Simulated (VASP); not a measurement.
# GdCu (Pm-3m) in VASP: notebook

GdCu is run at these levels: LDA; tasks: single point.

All numbers are computed with VASP 6.6.1; they aren't measurements. Logs are shortened: lines on timing, memory, paths and dates and some standing lists are left out, and cuts for length are marked.

## (1) The cell of the first run

The structure is cubic, space group Pm-3m (No. 221). The conventional cell has a = 3.502 Å, b = 3.502 Å, c = 3.502 Å, α = 90.00°, β = 90.00°, γ = 90.00°. Gd (site symmetry m-3m) has 8 Cu at 3.03 Å and 6 Gd at 3.50 Å within 4.0 Å. Cu (site symmetry m-3m) has 8 Gd at 3.03 Å and 6 Cu at 3.50 Å within 4.0 Å.

## (2) Single point, LDA, collinear spin, ferromagnetic start

Input file INCAR:

```
PREC = Accurate
ENCUT = 600
EDIFF = 1E-6
ISMEAR = 0
SIGMA = 0.1
LREAL = F
LASPH = T
NELM = 200
ALGO = Normal
ISIF = 2
LWAVE = F
LCHARG = F
ISPIN = 2
MAGMOM = 9.1 0
LORBIT = 11
LMAXMIX = 6
GGA = CA
NBANDS = 26
GGA_COMPAT = F
```

Input file KPOINTS:

```
Automatic mesh
0
Gamma
  6 6 6
```

Input file POSCAR:

```
GdCu
1.0
    3.5020000000      0.0000000000      0.0000000000
    0.0000000000      3.5020000000      0.0000000000
    0.0000000000      0.0000000000      3.5020000000
Gd Cu
1 1
Direct
    0.5000000000      0.5000000000      0.5000000000
    0.0000000000      0.0000000000      0.0000000000
```

Potentials or basis: VASP PAW PBE potentials, release 64 (Gd, Cu).

On the command line:

```bash
$ cat potpaw_PBE.64/Gd/POTCAR potpaw_PBE.64/Cu/POTCAR > POTCAR
$ mpirun -np 1 vasp_std > vasp.out
```

OUTCAR:

```text
PREC = Accurate
   ENCUT = 600
   EDIFF = 1E-6
   ISMEAR = 0
   LREAL = F
   LASPH = T
   NELM = 200
   ISIF = 2
   ISPIN = 2
   LORBIT = 11
   GGA = CA

 ion  position               nearest neighbor table
   1  0.500  0.500  0.500-   2 3.03   2 3.03   2 3.03   2 3.03   2 3.03   2 3.03   2 3.03   2 3.03

   2  0.000  0.000  0.000-   1 3.03   1 3.03   1 3.03   1 3.03   1 3.03   1 3.03   1 3.03   1 3.03

  LATTYP: Found a simple cubic cell.
 ALAT       =     3.5020000000

  Lattice vectors:

 A1 = (   3.5020000000,   0.0000000000,   0.0000000000)
 A2 = (   0.0000000000,   3.5020000000,   0.0000000000)
 A3 = (   0.0000000000,   0.0000000000,   3.5020000000)

Analysis of symmetry for initial positions (statically):
=====================================================================
 Subroutine PRICEL returns:
 Original cell was already a primitive cell.

 Routine SETGRP: Setting up the symmetry group for a
 simple cubic supercell.

 Subroutine GETGRP returns: Found 48 space group operations
 (whereof 48 operations were pure point group operations)
 out of a pool of 48 trial point group operations.

The static configuration has the point symmetry O_h .

Analysis of symmetry for dynamics (positions and initial velocities):
=====================================================================
 Subroutine PRICEL returns:
 Original cell was already a primitive cell.

 Routine SETGRP: Setting up the symmetry group for a
 simple cubic supercell.

 Subroutine GETGRP returns: Found 48 space group operations
 (whereof 48 operations were pure point group operations)
 out of a pool of 48 trial point group operations.

The dynamic configuration has the point symmetry O_h .

Analysis of structural, dynamic, and magnetic symmetry:
=====================================================================
 Subroutine PRICEL returns:
 Original cell was already a primitive cell.

 Routine SETGRP: Setting up the symmetry group for a
 simple cubic supercell.

 Subroutine GETGRP returns: Found 48 space group operations
 (whereof 48 operations were pure point group operations)
 out of a pool of 48 trial point group operations.

The overall configuration has the point symmetry O_h .

 Subroutine INISYM returns: Found 48 space group operations
 (whereof 48 operations are pure point group operations),
 and found     1 'primitive' translations

----------------------------------------------------------------------------------------

                                     Primitive cell

  volume of cell :      42.9485

  direct lattice vectors                    reciprocal lattice vectors
     3.502000000  0.000000000  0.000000000     0.285551114  0.000000000  0.000000000
     0.000000000  3.502000000  0.000000000     0.000000000  0.285551114  0.000000000
     0.000000000  0.000000000  3.502000000     0.000000000  0.000000000  0.285551114

  length of vectors
     3.502000000  3.502000000  3.502000000     0.285551114  0.285551114  0.285551114

  position of ions in fractional coordinates (direct lattice)
     0.500000000  0.500000000  0.500000000
     0.000000000  0.000000000  0.000000000

  ion indices of the primitive-cell ions
   primitive index   ion index
                 1           1
                 2           2

----------------------------------------------------------------------------------------

 KPOINTS: Automatic mesh

Automatic generation of k-mesh.
 Grid dimensions read from file:
 generate k-points for:    6    6    6

 Generating k-lattice:

  Cartesian coordinates                     Fractional coordinates (reciprocal lattice)
     0.047591852  0.000000000  0.000000000     0.166666667  0.000000000  0.000000000
     0.000000000  0.047591852  0.000000000     0.000000000  0.166666667  0.000000000
     0.000000000  0.000000000  0.047591852     0.000000000  0.000000000  0.166666667

  Length of vectors
     0.047591852  0.047591852  0.047591852

  Shift w.r.t. Gamma in fractional coordinates (k-lattice)
     0.000000000  0.000000000  0.000000000

 Subroutine IBZKPT returns following result:
 ===========================================

 Found     20 irreducible k-points:

 Following reciprocal coordinates:
            Coordinates               Weight
  0.000000  0.000000  0.000000      1.000000
  0.166667  0.000000  0.000000      6.000000
  0.333333  0.000000  0.000000      6.000000
  0.500000  0.000000  0.000000      3.000000
  0.166667  0.166667  0.000000     12.000000
  0.333333  0.166667  0.000000     24.000000
[... 12 lines left out ...]
  0.500000  0.500000  0.333333      6.000000
  0.500000  0.500000  0.500000      1.000000
   k-points           NKPTS =     20   k-points in BZ     NKDIM =     20   number of bands    NBANDS=     26
   number of dos      NEDOS =    301   number of ions     NIONS =      2
   total plane-waves  NPLWV =  21952
   dimension x,y,z NGX =    28 NGY =   28 NGZ =   28
   dimension x,y,z NGXF=    56 NGYF=   56 NGZF=   56
   ions per type =               1   1
   NGX,Y,Z   is equivalent  to a cutoff of  13.29, 13.29, 13.29 a.u.
   NGXF,Y,Z  is equivalent  to a cutoff of  26.58, 26.58, 26.58 a.u.
 SYSTEM =  unknown system
   PREC   = accura    normal or accurate (medium, high low for compatibility)
   ISTART =      0    job   : 0-new  1-cont  2-samecut
   ICHARG =      2    charge: 1-file 2-atom 10-const
   ISPIN  =      2    spin polarized calculation?
   LNONCOLLINEAR =      F non collinear calculations
   LSORBIT =      F    spin-orbit coupling
   LASPH  =      T    aspherical Exc in radial PAW
   ENCUT  =  600.0 eV  44.10 Ry    6.64 a.u.   6.99  6.99  6.99*2*pi/ulx,y,z
   NELM   =    200;   NELMIN=  2; NELMDL= -5     # of ELM steps
   EDIFF  = 0.1E-05   stopping-criterion for ELM
   LREAL  =      F    real-space projection
   EDIFFG = 0.1E-04   stopping-criterion for IOM
   NSW    =      0    number of steps for IOM
   IBRION =     -1    ionic relax: 0-MD 1-quasi-New 2-CG
   NFREE  =      0    steps in history (QN), initial steepest desc. (CG)
   ISIF   =      2    stress and relaxation
   ISYM   =      2    0-nonsym 1-usesym 2-fastsym
   POTIM  = 0.5000    time-step for ionic-motion
   TEBEG  =    0.0;   TEEND  =   0.0 temperature during run
   PSTRESS=    0.0 pullay stress
   NELECT =      29.0000    total number of electrons
   NUPDOWN=      -1.0000    fix difference up-down
   EMIN   =  10.00;   EMAX   =-10.00  energy-range for DOS
   EFERMI =   0.00;   METHOD = LEGACY
   ISMEAR =     0;   SIGMA  =   0.10  broadening in eV -4-tet -1-fermi 0-gaus
   EFERMI_NEDOS =   21; number of points for ismear=-14 and -15
   IALGO  =     38    algorithm
   IMIX   =      4    mixing-type and parameters
     AMIX     =   0.40;   BMIX     =  1.00
     AMIX_MAG =   1.60;   BMIX_MAG =  1.00
  volume/ion in A,a.u.               =      21.47       144.92
  Fermi-wavevector in a.u.,A,eV,Ry     =   1.436232  2.714085 28.065597  2.062763
  Thomas-Fermi vector in A             =   2.555443
   LORBIT       =     11    0 simple, 1 ext, 2 COOP (PROOUT), +10 PAW based schemes
   GGA     = CA    functional components
   LHFCALC =     F    Hartree Fock is set to
   AEXX    =    0.0000 exact exchange contribution
   IVDW    =     0    specifies the selected vdW correction
   LEPSILON=     F    determine dielectric tensor
   LRPA    =     F    only Hartree local field effects (RPA)
 spin polarized calculation
 Gauss-broadening in eV      SIGMA  =   0.10
  energy-cutoff  :      600.00
  volume of cell :       42.95
 maximum number of plane-waves:      1472
 NGX is ok and might be reduce to    28
   NGX = 13   NGY = 13   NGZ = 13

 number of electron      29.0000012 magnetization       6.9748344

 Free energy of the ion-electron system (eV)
  ---------------------------------------------------
  ext. energy  EPLUGINS =         0.00000000
  ---------------------------------------------------
  free energy    TOTEN  =       -16.71871124 eV

  energy without entropy =      -16.71390382  energy(sigma->0) =      -16.71630753

 E-fermi :   4.0821     XC(G=0): -11.2912

 val. band max:        4.0340540268   @ k =   0.5000   0.5000   0.1667
 cond. band min:       4.0887551430   @ k =   0.5000   0.5000   0.1667
 fundamental gap:      0.0547011161
 Fermi energy:         4.0820951536

 spin component 1

 k-point     1 :       0.0000    0.0000    0.0000
  band No.  band energies     occupation
      1     -40.5546      1.00000
      2     -17.9162      1.00000
      3     -17.9162      1.00000
      4     -17.9162      1.00000
      5      -2.3168      1.00000
      6      -0.1818      1.00000
[... 18 lines left out ...]
     25      10.3823      0.00000
     26      15.1619      0.00000

 k-point     2 :       0.1667    0.0000    0.0000
  band No.  band energies     occupation
      1     -40.5465      1.00000
      2     -18.0565      1.00000
      3     -17.9046      1.00000
      4     -17.9046      1.00000
      5      -1.8447      1.00000
      6      -0.2275      1.00000
[... 18 lines left out ...]
     25      12.0653      0.00000
     26      15.7774      0.00000

 k-point     3 :       0.3333    0.0000    0.0000
  band No.  band energies     occupation
      1     -40.5303      1.00000
      2     -18.3249      1.00000
      3     -17.8812      1.00000
      4     -17.8812      1.00000
      5      -0.6354      1.00000
      6      -0.2901      1.00000
[... 456 lines left out ...]
 k-point    19 :       0.5000    0.5000    0.3333
  band No.  band energies     occupation
      1     -40.4678      1.00000
      2     -18.3204      1.00000
      3     -18.3204      1.00000
      4     -18.1873      1.00000
      5      -0.2666      1.00000
      6      -0.2076      1.00000
[... 18 lines left out ...]
     25      12.5099      0.00000
     26      15.7208      0.00000

 k-point    20 :       0.5000    0.5000    0.5000
  band No.  band energies     occupation
      1     -40.4600      1.00000
      2     -18.3041      1.00000
      3     -18.3041      1.00000
      4     -18.3041      1.00000
      5      -0.2782      1.00000
      6      -0.1975      1.00000
[... 18 lines left out ...]
     25      11.0673      0.00000
     26      15.5296      0.00000
 Fermi energy:         4.0820951536

 spin component 2

 k-point     1 :       0.0000    0.0000    0.0000
  band No.  band energies     occupation
      1     -37.7415      1.00000
      2     -15.8271      1.00000
      3     -15.8271      1.00000
      4     -15.8271      1.00000
      5      -2.0722      1.00000
      6       0.5694      1.00000
[... 18 lines left out ...]
     25      10.7937      0.00000
     26      15.6601      0.00000

 k-point     2 :       0.1667    0.0000    0.0000
  band No.  band energies     occupation
      1     -37.7314      1.00000
      2     -16.0031      1.00000
      3     -15.8125      1.00000
      4     -15.8125      1.00000
      5      -1.5800      1.00000
      6       0.6444      1.00000
[... 18 lines left out ...]
     25      12.6672      0.00000
     26      16.1117      0.00000

 k-point     3 :       0.3333    0.0000    0.0000
  band No.  band energies     occupation
      1     -37.7109      1.00000
      2     -16.3351      1.00000
      3     -15.7833      1.00000
      4     -15.7833      1.00000
      5      -0.3089      1.00000
      6       0.8024      1.00000
[... 456 lines left out ...]
 k-point    19 :       0.5000    0.5000    0.3333
  band No.  band energies     occupation
      1     -37.6329      1.00000
      2     -16.3164      1.00000
      3     -16.3164      1.00000
      4     -16.1544      1.00000
      5       1.0027      1.00000
      6       1.0409      1.00000
[... 18 lines left out ...]
     25      13.5384      0.00000
     26      16.7194      0.00000

 k-point    20 :       0.5000    0.5000    0.5000
  band No.  band energies     occupation
      1     -37.6232      1.00000
      2     -16.2953      1.00000
      3     -16.2953      1.00000
      4     -16.2953      1.00000
      5       1.0965      1.00000
      6       1.0965      1.00000
[... 18 lines left out ...]
     25      11.8452      0.00000
     26      16.1719      0.00000

------------------------ aborting loop because EDIFF is reached ----------------------------------------

  FORCE on cell =-STRESS in cart. coord.  units (eV):
  Direction    XX          YY          ZZ          XY          YZ          ZX
  --------------------------------------------------------------------------------------
  -------------------------------------------------------------------------------------
  Total       -1.5027577     -1.5027577     -1.5027577      0.0000000      0.0000000      0.0000000
  in kB      -56.0597439    -56.0597439    -56.0597439      0.0000000      0.0000000      0.0000000
  external PRESSURE =     -56.0597439 kB  Pullay stress =       0.0000000 kB

 VOLUME and BASIS-vectors are now :
 -----------------------------------------------------------------------------
  energy-cutoff  :      600.00
  volume of cell :       42.95
      direct lattice vectors                 reciprocal lattice vectors
     3.502000000  0.000000000  0.000000000     0.285551114  0.000000000  0.000000000
     0.000000000  3.502000000  0.000000000     0.000000000  0.285551114  0.000000000
     0.000000000  0.000000000  3.502000000     0.000000000  0.000000000  0.285551114

 POSITION                                       TOTAL-FORCE (eV/Angst)
 -----------------------------------------------------------------------------------
      1.75100      1.75100      1.75100         0.000000      0.000000      0.000000
      0.00000      0.00000      0.00000         0.000000      0.000000      0.000000
 -----------------------------------------------------------------------------------
    total drift:                                0.000000      0.000000      0.000000

  FREE ENERGIE OF THE ION-ELECTRON SYSTEM (eV)
  ---------------------------------------------------
  free  energy   TOTEN  =       -16.7187112403 eV

  energy  without entropy=      -16.7139038241  energy(sigma->0) =      -16.71630753

 total charge

# of ion       s       p       d       f       tot
--------------------------------------------------
    1        2.063   5.559   0.514   7.055  15.191
    2        0.559   0.272   9.132   0.000   9.962
--------------------------------------------------
tot          2.622   5.831   9.646   7.055  25.153

 magnetization (x)

# of ion       s       p       d       f       tot
--------------------------------------------------
    1        0.005  -0.053   0.068   6.731   6.750
    2       -0.013   0.003   0.002   0.000  -0.007
--------------------------------------------------
tot         -0.008  -0.050   0.070   6.731   6.743
```

It used 82 s of CPU time on 1 thread of Intel Xeon 8481C (shared host).

Results:

```yaml
Free_energy: -16.7187 eV
Pressure: -5.6 GPa
Band_gap_on_the_k_mesh: zero (filled and empty bands overlap)
Net_moment: 6.97 μB per cell
Site_moments: Gd +6.75; Cu -0.01 μB
Valence_electrons_inside_the_program's_atomic_spheres: Gd 15.19; Cu 9.96
```

Caveat: the cell stands under tension; the PAW data sets were made with another functional, which shifts forces and pressure a little; spin-orbit coupling is left out, which moves the levels of the heavy elements; semilocal functionals describe open f shells poorly, which spoils levels, moments and volumes. The state reached can hang on the start; a lower one may exist.

## (3) Single point, LDA, collinear spin, ferromagnetic start

Input file INCAR:

```
SYSTEM = GdCu
ALGO = Normal
EDIFF = 1E-6
ENCUT = 600
GGA = CA
GGA_COMPAT = .FALSE.
ISIF = 2
ISMEAR = 0
ISPIN = 2
LASPH = .TRUE.
LCHARG = .TRUE.
LELF = .TRUE.
LMAXMIX = 6
LORBIT = 11
LREAL = .FALSE.
LVHAR = .TRUE.
LWAVE = .FALSE.
MAGMOM = 9.1 0
NBANDS = 26
NELM = 200
PREC = Accurate
SIGMA = 0.1
```

Input file KPOINTS:

```
k-points
0
G
  6 6 6
  0 0 0
```

POSCAR is that of step 2.

Potentials or basis: VASP PAW PBE potentials, release 64 (Gd, Cu).

On the command line:

```bash
$ cat potpaw_PBE.64/Gd/POTCAR potpaw_PBE.64/Cu/POTCAR > POTCAR
$ mpirun -np 1 vasp_std > vasp.out
```

It used 85 s of CPU time on 1 thread of Intel Xeon 8481C, with other jobs on the host.

Results (log left out):

* Free energy: -16.7187 eV
* Pressure: -5.6 GPa
* Band gap on the k mesh: zero (filled and empty bands overlap)
* Net moment: 6.97 μB per cell
* Site moments: Gd +6.75; Cu -0.01 μB
* Valence electrons inside the program's atomic spheres: Gd 15.19; Cu 9.96

Levels at points of the mesh, in eV from the Fermi level:
Spin up:
```csv
k point,band 16,band 17,band 18,band 19,band 20,band 21
"(0.00, 0.00, 0.00)",-2.86,-2.86,0.24,0.24,4.87,4.87
"(0.50, 0.00, 0.00)",-2.83,-2.70,-1.93,0.09,1.62,1.62
"(0.50, 0.50, 0.00)",-2.58,-2.13,0.70,1.09,1.09,3.34
"(0.50, 0.50, 0.50)",-2.57,-1.79,-1.79,-1.79,1.65,6.53
```
Spin down:
```csv
k point,band 9,band 10,band 11,band 12,band 13,band 14
"(0.00, 0.00, 0.00)",-2.85,-2.85,0.49,0.49,0.49,0.49
"(0.50, 0.00, 0.00)",-2.81,-2.74,-1.90,0.47,0.49,0.56
"(0.50, 0.50, 0.00)",-2.58,-2.04,0.21,0.21,0.49,0.50
"(0.50, 0.50, 0.50)",-2.57,-1.44,-1.44,-1.44,-0.22,0.50
```

Caveat: the cell stands under tension; the PAW data sets were made with another functional, which shifts forces and pressure a little; spin-orbit coupling is left out, which moves the levels of the heavy elements; semilocal functionals describe open f shells poorly, which spoils levels, moments and volumes. The state reached can hang on the start; a lower one may exist.

The gap in the log of VASP goes by the Fermi energy; the results here count the filled bands.